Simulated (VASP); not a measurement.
**Gallium: structure and properties in VASP**

Aim: relax Gallium, then compute properties on the relaxed cell. The steps: full relaxation (rev-vdW-DF2), single point with fields (rev-vdW-DF2), band structure (rev-vdW-DF2), density of states (rev-vdW-DF2) and electric field gradients (rev-vdW-DF2). The start is a cell from a database of measured crystal structures.

Method: rev-vdW-DF2; plane waves and PAW (Ga_d), in VASP 6.6.1.

This is a report of a sequence of runs, with most program output left out.

## (1) The starting structure

Before any relaxation, the start is as follows. It takes space group Cmce (No. 64, orthorhombic). Conventional cell: a = 4.523 Å, b = 7.661 Å, c = 4.524 Å, α = 90.00°, β = 90.00°, γ = 90.00°. Nearest to Ga lie 5 Ga at 2.48 to 2.73 Å.

Coordinates:

```xyz
4
Lattice="2.2615 -3.8305 0.0000 2.2615 3.8305 0.0000 0.0000 0.0000 4.5240" Properties=species:S:1:pos:R:3 pbc="T T T"
Ga    2.2615   -2.6438    0.3664
Ga    2.2615   -1.1867    2.6284
Ga    2.2615    2.6438    4.1576
Ga    2.2615    1.1867    1.8956
```

## (2) Full relaxation (rev-vdW-DF2)

Properties are meant for the cell that this level of theory prefers, so cell and atoms are relaxed first (ISIF = 3) until forces and stress are small; EDIFFG sets the threshold. rev-vdW-DF2 revises the exchange of vdW-DF2 for solids. LUSE_VDW switches on a nonlocal correlation term for dispersion.

INCAR reads:

```
SYSTEM = Ga
PREC = Accurate
ENCUT = 400
EDIFF = 1E-06
NELM = 100
ISMEAR = 1
SIGMA = 0.2
LREAL = .FALSE.
ALGO = Normal
GGA = MK
AGGAC = 0
LUSE_VDW = .TRUE.
PARAM1 = 0.1234
PARAM2 = 0.711357
ZAB_VDW = -1.8867
LASPH = .TRUE.
NBANDS = 32
LORBIT = 11
LWAVE = .FALSE.
LCHARG = .FALSE.
KPAR = 4
IBRION = 2
NSW = 60
ISIF = 3
EDIFFG = -0.01
```

POSCAR reads:

```
Ga
1.0
    2.2615000000     -3.8305000000      0.0000000000
    2.2615000000      3.8305000000      0.0000000000
    0.0000000000      0.0000000000      4.5240000000
Ga
4
Direct
    0.8451000000      0.1549000000      0.0810000000
    0.6549000000      0.3451000000      0.5810000000
    0.1549000000      0.8451000000      0.9190000000
    0.3451000000      0.6549000000      0.4190000000
```

KPOINTS reads:

```
Automatic mesh
0
Gamma
6 6 5
0 0 0
```

Potentials, in the order of the species: Ga_d (PBE family, release 64).

Command:

```console
mpirun -np 4 vasp_std
```

The job ended after 5.4 min (4 MPI ranks of AMD EPYC 7R43, shared host; peak memory 1.4 GiB; 21 min of CPU time).

The k-mesh is coarse for a metal. The PAW data sets were made with PBE, which is usual practice but a small mismatch for other functionals. The run keeps the 8 symmetry operations of its start, so it cannot find a distortion of lower symmetry.

The steps of the relaxation:

```csv
step,energy less that of the first step (eV),largest force (eV/Å),pressure (GPa),volume (Å³)
1,0.0000,0.0848,0.38,78.38
2,-0.0017,0.0349,0.01,78.91
3,-0.0019,0.0213,-0.13,79.08
4,-0.0027,0.0212,-0.04,79.07
5,-0.0035,0.0231,0.01,79.04
6,-0.0033,0.0310,0.11,78.99
7,-0.0037,0.0259,0.03,79.03
8,-0.0037,0.0264,0.05,79.02
9,-0.0039,0.0245,0.00,79.12
10,-0.0040,0.0311,-0.07,79.21
11,-0.0042,0.0250,-0.10,79.20
12,-0.0046,0.0100,0.05,79.15
13,-0.0046,0.0039,-0.08,79.14
14,-0.0046,0.0029,-0.08,79.12
15,-0.0046,0.0024,-0.01,79.13
```

```csv
"conventional cell, symmetrised",before,after,change
a (Å),4.523,4.583,+1.3 %
b (Å),7.661,7.587,-1.0 %
c (Å),4.524,4.551,+0.6 %
volume (Å³/atom),19.59,19.78,+1.0 %
```

The atoms that moved most (Å, as changes of fractional coordinates times the final cell):

```
atom     dx      dy      dz  length
 Ga2  0.000  -0.013   0.026   0.029
 Ga3  0.000  -0.013  -0.026   0.029
 Ga1  0.000   0.013   0.026   0.029
 Ga4  0.000   0.013  -0.026   0.029
```

Final coordinates:

```cif
data_structure
_symmetry_space_group_name_H-M 'P 1'
_symmetry_Int_Tables_number 1
_cell_length_a 4.4322
_cell_length_b 4.4322
_cell_length_c 4.5506
_cell_angle_alpha 90.000
_cell_angle_beta 90.000
_cell_angle_gamma 117.729
_cell_volume 79.13
loop_
_atom_site_label
_atom_site_type_symbol
_atom_site_fract_x
_atom_site_fract_y
_atom_site_fract_z
_atom_site_occupancy
Ga1 Ga 0.84343 0.15657 0.08672 1
Ga2 Ga 0.65657 0.34343 0.58672 1
Ga3 Ga 0.15657 0.84343 0.91328 1
Ga4 Ga 0.34343 0.65657 0.41328 1
```

This step gave:

* electrons: 52
* bands: 32
* irreducible k-points: 39
* symmetry operations: 8
* free energy (TOTEN): 0.3926 eV
* energy at zero smearing: 0.3925 eV
* Fermi energy: 4.723 eV
* pressure: -0.006975 GPa
* metallic: yes
* SCF cycles over all ionic steps: 91

It ends with a largest force of 0.002 eV/Å and a pressure of -0.01 GPa. The volume lies +1.0 % from that of the database's start.

## (3) Single point with fields (rev-vdW-DF2)

A single point on the relaxed cell gives a clean self-consistent state, with density, ELF and potential written out.

INCAR: that of step 2 with these lines changed.

```diff
@@ -19,7 +19,5 @@
 LWAVE = .FALSE.
-LCHARG = .FALSE.
-KPAR = 4
-IBRION = 2
-NSW = 60
-ISIF = 3
-EDIFFG = -0.01
+LCHARG = .TRUE.
+ISIF = 2
+LELF = .TRUE.
+LVHAR = .TRUE.
```

POSCAR reads:

```
Ga
1.0
    2.2917114463     -3.7937019502      0.0000000000
    2.2917114463      3.7937019502      0.0000000000
    0.0000000000      0.0000000000      4.5506355240
Ga
4
Direct
    0.8434347427      0.1565652573      0.0867171533
    0.6565652573      0.3434347427      0.5867171533
    0.1565652573      0.8434347427      0.9132828467
    0.3434347427      0.6565652573      0.4132828467
```

KPOINTS is that of step 2.

Command:

```console
mpirun -np 4 vasp_std
```

The job ended after 22 s (4 MPI ranks; peak memory 0.75 GiB; 84 s of CPU time).

Numbers from this step:

* SCF cycles: 13
* free energy (TOTEN): 0.3906 eV
* energy at zero smearing: 0.3905 eV
* pressure: -0.02330 GPa

Valence electrons inside each PAW sphere by angular momentum. Sphere charges, by row:

| atom | s (e) | p (e) | d (e) | tot (e) |
| --- | --- | --- | --- | --- |
| Ga1 | 0.971 | 0.701 | 9.956 | 11.63 |
| Ga2 | 0.971 | 0.701 | 9.956 | 11.63 |
| Ga3 | 0.971 | 0.701 | 9.956 | 11.63 |
| Ga4 | 0.971 | 0.701 | 9.956 | 11.63 |

Valence density in the bc plane of the conventional cell at fractional x = 0.000, with atoms of Ga within 0.2 Å of it. It is the smooth field of the valence electrons, not physical close to the nuclei.

Values in e/Å³, 7 rows by 16 columns, each cell a mean:
```
 0  1  2  1  0  0  0  0  0  0  0  0  5 13  8  1
 0  0  0  0  1  1  1  0  0  0  0  0  1  3  2  0
 0  0  0  0  4 12  7  1  0  0  1  0  0  0  0  0
 0  0  0  0  2  7  4  1  0  3 10  6  1  0  0  0
 0  0  0  0  0  0  0  0  0  3  9  6  1  0  0  0
 0  2  6  4  1  0  0  0  0  0  1  0  0  0  0  0
 0  4 12  8  1  0  0  0  0  0  0  0  1  4  2  0
```
Columns run along b (7.6 Å), rows up along c (4.6 Å), edges of the conventional cell, whose origin can differ from the input's. Atoms in or near the plane, at fractional coordinates: Ga at (0.16, 0.09), Ga at (0.34, 0.59), Ga at (0.84, 0.91), Ga at (0.66, 0.41).

Electrostatic potential energy in the bc plane of the conventional cell at fractional x = 0.000, with atoms of Ga within 0.2 Å of it. With pseudopotentials it is smooth inside the atoms' cores, unlike the true potential.

Values in eV, 7 rows by 16 columns, each cell a mean:
```
 -2 -10 -20 -15  -4   0   2   3   4   3   2  -8 -35 -48 -42 -16
  2   2   1  -2 -10 -19 -14  -2   2   3   1  -2 -17 -29 -22  -5
  3   3   2  -7 -33 -47 -41 -14  -1  -5 -11  -9  -2  -1   1   2
  4   3   2  -4 -25 -38 -31  -9  -6 -30 -44 -38 -13   1   3   4
  2  -1  -4  -3  -3  -5  -3   0  -5 -29 -44 -37 -13   0   3   3
 -3 -23 -37 -31  -9   1   3   3   1  -4 -10  -8  -2  -1   0   1
 -7 -34 -47 -41 -16   1   3   4   3   3   1  -3 -18 -30 -23  -6
```
Columns run along b (7.6 Å; values clipped at the 3rd and 97th percentile), rows up along c (4.6 Å), edges of the conventional cell, whose origin can differ from the input's. Atoms in or near the plane, at fractional coordinates: Ga at (0.16, 0.09), Ga at (0.34, 0.59), Ga at (0.84, 0.91), Ga at (0.66, 0.41).

ELF in the bc plane of the conventional cell at fractional x = 0.000, with atoms of Ga within 0.2 Å of it. It is the smooth field of the valence electrons, not physical close to the nuclei.

Ten even steps from '0' (0.04) to '9' (0.58), each cell a mean:
```
975345764100024421137
975567765420024521136
654566655553235553355
211355213577656776554
001343121589655677642
002454112698522456410
014665435797311244200
245677655796311244200
555566654565433555323
753135531124556776567
851114431002467765569
962014542000246542258
```
Columns run along b (7.6 Å), rows up along c (4.6 Å), edges of the conventional cell, whose origin can differ from the input's. Atoms in or near the plane, at fractional coordinates: Ga at (0.16, 0.09), Ga at (0.34, 0.59), Ga at (0.84, 0.91), Ga at (0.66, 0.41).

In this run the pressure is -0.02 GPa, small enough to go on.

## (4) Band structure (rev-vdW-DF2)

The mesh alone shows little of the dispersion and can miss band extrema, so KPOINTS_OPT adds a path through the symmetry points after the self-consistent cycle.

INCAR: that of step 3 with these lines changed.

```diff
@@ -16,8 +16,6 @@
 LASPH = .TRUE.
-NBANDS = 32
+NBANDS = 40
 LORBIT = 11
 LWAVE = .FALSE.
-LCHARG = .TRUE.
-ISIF = 2
-LELF = .TRUE.
-LVHAR = .TRUE.
+LCHARG = .FALSE.
+KPAR = 4
```

POSCAR is that of step 3.

KPOINTS is that of step 3.

KPOINTS_OPT reads:

```
Line mode
16
Line-mode
Reciprocal
  0.00000000   0.00000000   0.00000000 GAMMA
  0.34122911   0.34122911   0.00000000 X

  0.34122911   0.34122911   0.00000000 X
  0.00000000   0.50000000   0.00000000 S

  0.00000000   0.50000000   0.00000000 S
  0.00000000   0.50000000   0.50000000 R

  0.00000000   0.50000000   0.50000000 R
  0.34122911   0.34122911   0.50000000 A

  0.34122911   0.34122911   0.50000000 A
  0.00000000   0.00000000   0.50000000 Z

  0.00000000   0.00000000   0.50000000 Z
  0.00000000   0.00000000   0.00000000 GAMMA

  0.00000000   0.00000000   0.00000000 GAMMA
 -0.50000000   0.50000000   0.00000000 Y

 -0.50000000   0.50000000   0.00000000 Y
 -0.34122911   0.65877089   0.00000000 X1

 -0.34122911   0.65877089   0.00000000 X1
 -0.34122911   0.65877089   0.50000000 A1

 -0.34122911   0.65877089   0.50000000 A1
 -0.50000000   0.50000000   0.50000000 T

 -0.50000000   0.50000000   0.50000000 T
 -0.50000000   0.50000000   0.00000000 Y

  0.00000000   0.00000000   0.50000000 Z
 -0.50000000   0.50000000   0.50000000 T
```

Command:

```console
mpirun -np 4 vasp_std
```

Elapsed: 77 s, on 4 MPI ranks; peak memory 1.6 GiB; 5.1 min of CPU time.

Spin-orbit coupling is off here; it would split degenerate levels.

Numbers from this step:

- SCF cycles: 12
- bands: 40
- pressure: -0.09812 GPa

Electronic bands along the path, in eV, zero at the Fermi level; # counts the bands kept:

```csv
point,#3,#4,#5,#6,#7,#8,#9,#10
Γ,-3.61,-1.90,-1.61,-0.41,0.94,1.17,1.27,4.95
0.53 of the way,-4.79,-2.62,-1.51,0.13,0.84,2.06,3.08,3.86
X,-6.38,-1.02,-0.96,-0.15,-0.07,1.10,2.14,2.63
0.53 of the way,-5.09,-1.62,-1.14,-1.11,0.76,1.11,2.68,3.42
S,-3.31,-3.31,-1.27,-1.27,0.87,0.87,4.19,4.19
0.53 of the way,-4.63,-4.63,-1.73,-1.73,1.94,1.94,3.99,3.99
R,-6.12,-6.12,-1.31,-1.31,0.72,0.72,6.96,6.96
0.53 of the way,-6.06,-6.06,-2.66,-2.66,2.72,2.72,5.55,5.55
A,-5.92,-5.92,-3.40,-3.40,3.82,3.82,5.28,5.28
0.47 of the way,-4.40,-4.40,-1.78,-1.78,2.84,2.84,3.90,3.90
Z,-0.32,-0.32,0.06,0.06,0.21,0.21,2.28,2.28
0.47 of the way,-1.43,-1.10,-0.92,-0.11,0.90,1.11,1.63,3.76
Γ,-3.61,-1.90,-1.61,-0.41,0.94,1.17,1.27,4.95
0.53 of the way,-4.21,-2.66,-2.11,-2.04,1.91,3.07,3.31,3.69
Y,-4.29,-3.19,-1.64,-1.35,1.21,1.40,3.14,3.81
0.53 of the way,-5.92,-1.48,-1.46,-1.20,1.48,1.56,1.61,2.28
X1,-6.38,-1.02,-0.96,-0.15,-0.07,1.10,2.14,2.63
0.47 of the way,-6.18,-3.78,-2.50,-1.64,2.56,2.65,3.77,3.81
A1,-5.92,-5.92,-3.40,-3.40,3.82,3.82,5.28,5.28
0.47 of the way,-5.29,-5.29,-2.97,-2.97,1.39,1.39,6.50,6.50
T,-5.19,-5.19,-1.21,-1.21,-1.02,-1.02,6.68,6.68
0.47 of the way,-4.73,-4.40,-2.61,-1.10,0.56,0.92,3.03,4.78
Y,-4.29,-3.19,-1.64,-1.35,1.21,1.40,3.14,3.81
jump to Z,-0.32,-0.32,0.06,0.06,0.21,0.21,2.28,2.28
0.47 of the way,-2.88,-2.88,-0.63,-0.63,-0.21,-0.21,3.69,3.69
T,-5.19,-5.19,-1.21,-1.21,-1.02,-1.02,6.68,6.68
```

There is no gap at this level.

## (5) Density of states (rev-vdW-DF2)

A density of states needs more k-points than a total energy; ISMEAR = -5 takes tetrahedra, and LORBIT projects the states on the PAW spheres. The mesh is finer than in the run before.

INCAR: that of step 4 with these lines changed.

```diff
@@ -5,3 +5,3 @@
 NELM = 100
-ISMEAR = 1
+ISMEAR = -5
 SIGMA = 0.2
@@ -21 +21,2 @@
 KPAR = 4
+NEDOS = 2001
```

POSCAR is that of step 4.

KPOINTS reads:

```
Automatic mesh
0
Gamma
9 9 7
0 0 0
```

Command:

```console
mpirun -np 4 vasp_std
```

Wall time 60 s (4 MPI ranks); peak memory 1.7 GiB.

With tetrahedra the forces and stress of a metal are not exact derivatives of the energy.

This step gave:

```
SCF cycles             : 13
irreducible k-points   : 100
free energy (TOTEN)    : 0.4038 eV
Fermi energy           : 4.738 eV
pressure               : -0.02563 GPa
DOS at the Fermi level : 0.7282 states/eV/cell
```

The density of states has structure finer than the step of the table below, so its rows give means over 1 eV, whole bins alone (the curve runs from -12.0 to 4.69 eV). Peaks (eV: height): total -1.4: 2.34, 1.3: 2.37, 3.2: 2.39, 3.9: 2.26; Ga p -1.4: 1.00, 1.3: 0.722, 3.2: 0.853, 3.9: 0.845; Ga s -7.1: 0.686, -5.5: 0.599, -3.0: 0.409, 1.3: 0.500; Ga d -1.4: 0.0705, 1.3: 0.154, 3.2: 0.194, 3.9: 0.207.

States under -12.0 eV and over 4.7 eV are left out. Density of states against energy, zero at the Fermi level; means over each step; values in states/eV/cell:

| energy (eV) | total | Ga p | Ga s | Ga d |
| --- | --- | --- | --- | --- |
| -11 | 0.0695 | 7.2e-4 | 0.0372 | 7.0e-5 |
| -10 | 0.513 | 0.0161 | 0.266 | 0.00303 |
| -9 | 0.858 | 0.0489 | 0.432 | 0.0104 |
| -8 | 0.869 | 0.0703 | 0.426 | 0.0148 |
| -7 | 1.11 | 0.107 | 0.541 | 0.0241 |
| -6 | 0.966 | 0.124 | 0.442 | 0.0217 |
| -5 | 1.31 | 0.211 | 0.564 | 0.0324 |
| -4 | 0.959 | 0.189 | 0.379 | 0.0273 |
| -3 | 1.29 | 0.355 | 0.352 | 0.0360 |
| -2 | 1.56 | 0.586 | 0.205 | 0.0447 |
| -1 | 1.94 | 0.842 | 0.146 | 0.0645 |
| 0 | 0.876 | 0.364 | 0.0927 | 0.0413 |
| 1 | 1.77 | 0.579 | 0.350 | 0.110 |
| 2 | 1.67 | 0.559 | 0.298 | 0.115 |
| 3 | 1.90 | 0.683 | 0.268 | 0.149 |
| 4 | 1.88 | 0.710 | 0.200 | 0.171 |

The finer mesh and the other smearing move the Fermi level by +0.02 eV from the 6×6×5 run, a small shift, which tests the Fermi level alone. Of the states within 0.3 eV of the Fermi level, the largest shares in the PAW spheres are Ga p 42 % and Ga s 10 %. The rest lies in smaller channels or between the spheres.

## (6) Electric field gradients (rev-vdW-DF2)

Field gradients probe how far the charge around each nucleus departs from cubic symmetry; LASPH keeps the non-spherical terms inside the spheres.

INCAR: that of step 5 with these lines changed.

```diff
@@ -3,5 +3,5 @@
 ENCUT = 400
-EDIFF = 1E-06
+EDIFF = 1E-07
 NELM = 100
-ISMEAR = -5
+ISMEAR = 1
 SIGMA = 0.2
@@ -16,3 +16,3 @@
 LASPH = .TRUE.
-NBANDS = 40
+NBANDS = 32
 LORBIT = 11
@@ -21,2 +21,2 @@
 KPAR = 4
-NEDOS = 2001
+LEFG = .TRUE.
```

POSCAR is that of step 5.

KPOINTS reads:

```
Automatic mesh
0
Gamma
6 6 5
0 0 0
```

Command:

```console
mpirun -np 4 vasp_std
```

The job ended after 37 s (4 MPI ranks; peak memory 1.4 GiB).

This step gave:

```
SCF cycles           : 14
bands                : 32
irreducible k-points : 39
free energy (TOTEN)  : 0.3906 eV
Fermi energy         : 4.723 eV
pressure             : -0.02027 GPa
```

Electric field gradients, by row:

```csv
atom,Vxx (V/Å²),Vyy (V/Å²),Vzz (V/Å²),asymmetry
Ga1,26.03,16.11,-42.14,0.235
Ga2,26.03,16.11,-42.14,0.235
Ga3,26.03,16.11,-42.14,0.235
Ga4,26.03,16.11,-42.14,0.235
```

The largest gradient, -42.14 V/Å², sits on Ga1 and like sites; times the quadrupole moment of a nucleus that has one, it gives the coupling that NMR and NQR see.

## (7) What came out

| Property | Result |
| --- | --- |
| relaxed volume | 19.78 Å³/atom |
| relaxed conventional cell a, b, c | 4.583, 7.587, 4.551 Å |
| space group after relaxing, within 0.02 Å | Cmce (No. 64) |
| band gap | none, a metal |
| DOS at the Fermi level | 0.728 states/eV/cell |
| largest field gradient Vzz | -42.14 V/Å² on Ga1 |

With rev-vdW-DF2, Gallium relaxes to 19.78 Å³/atom in space group Cmce (held by the symmetry of the run) and comes out as a metal. Against the listed cell the volume lies +1.0 % (a +1.3 %, b -1.0 %, c +0.6 %). Band structure (rev-vdW-DF2): Of the bands kept, 4 cross the Fermi level on this path. Spin-orbit coupling is left out; it would split some degenerate bands. The k-sampling is coarse for a metal, so the Fermi level, pressures and the shape of the cell carry errors. No search among competing phases was made. All values are for a static lattice at zero temperature.

[Lines on the potential files, build, host, timing and source positions are cut from VASP's logs without a mark.]

[Logs are printed without paths, hosts, clocks, repeated set-up lines and the standing remarks that a program may print on its own settings, such as how far it seeks lower states.]

[Hosts, paths, dates, database ids (printed as entryN), source tags and the programs' standing remarks are cut or masked in the printed files.]

[A measured line is paired with the nearest computed mode of its activity, which favours agreement.]

[In band tables of VASP the shares of atoms and orbitals are scaled to a sum of 1 inside the atoms' spheres.]
